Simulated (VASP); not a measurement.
Q: What does LDA (Ceperley-Alder, Perdew-Zunger), VASP's LDA PAW potentials (set 64) (VASP) give for Nb3Sn (A15)?

A: 
```json
{
  "space_group": "Pm-3n (223)",
  "cell": "a = 5.2169 Å, b = 5.2169 Å, c = 5.2169 Å, α = 90.00°, β = 90.00°, γ = 90.00°",
  "volume_per_atom": "17.75 Å^3/atom",
  "band gap (over mesh and band path)": "none (metal, semimetal or under 0.01 eV)",
  "density": "9.30 g/cm³"
}
```
Measured: a 5.289 Å (computed value off by -1.4 %), as given by Priinits et al., (2024), arXiv:2406.00817. The calculation is for a static lattice, while the measured a holds thermal and zero-point effects, which are part of the difference. Unless said otherwise, spin-orbit coupling is left out, though it shifts the bands of the heavy elements here.

The compound is Nb3Sn in the A15 structure. It was relaxed first. Symmetry was kept, so distortions that lower it aren't found.
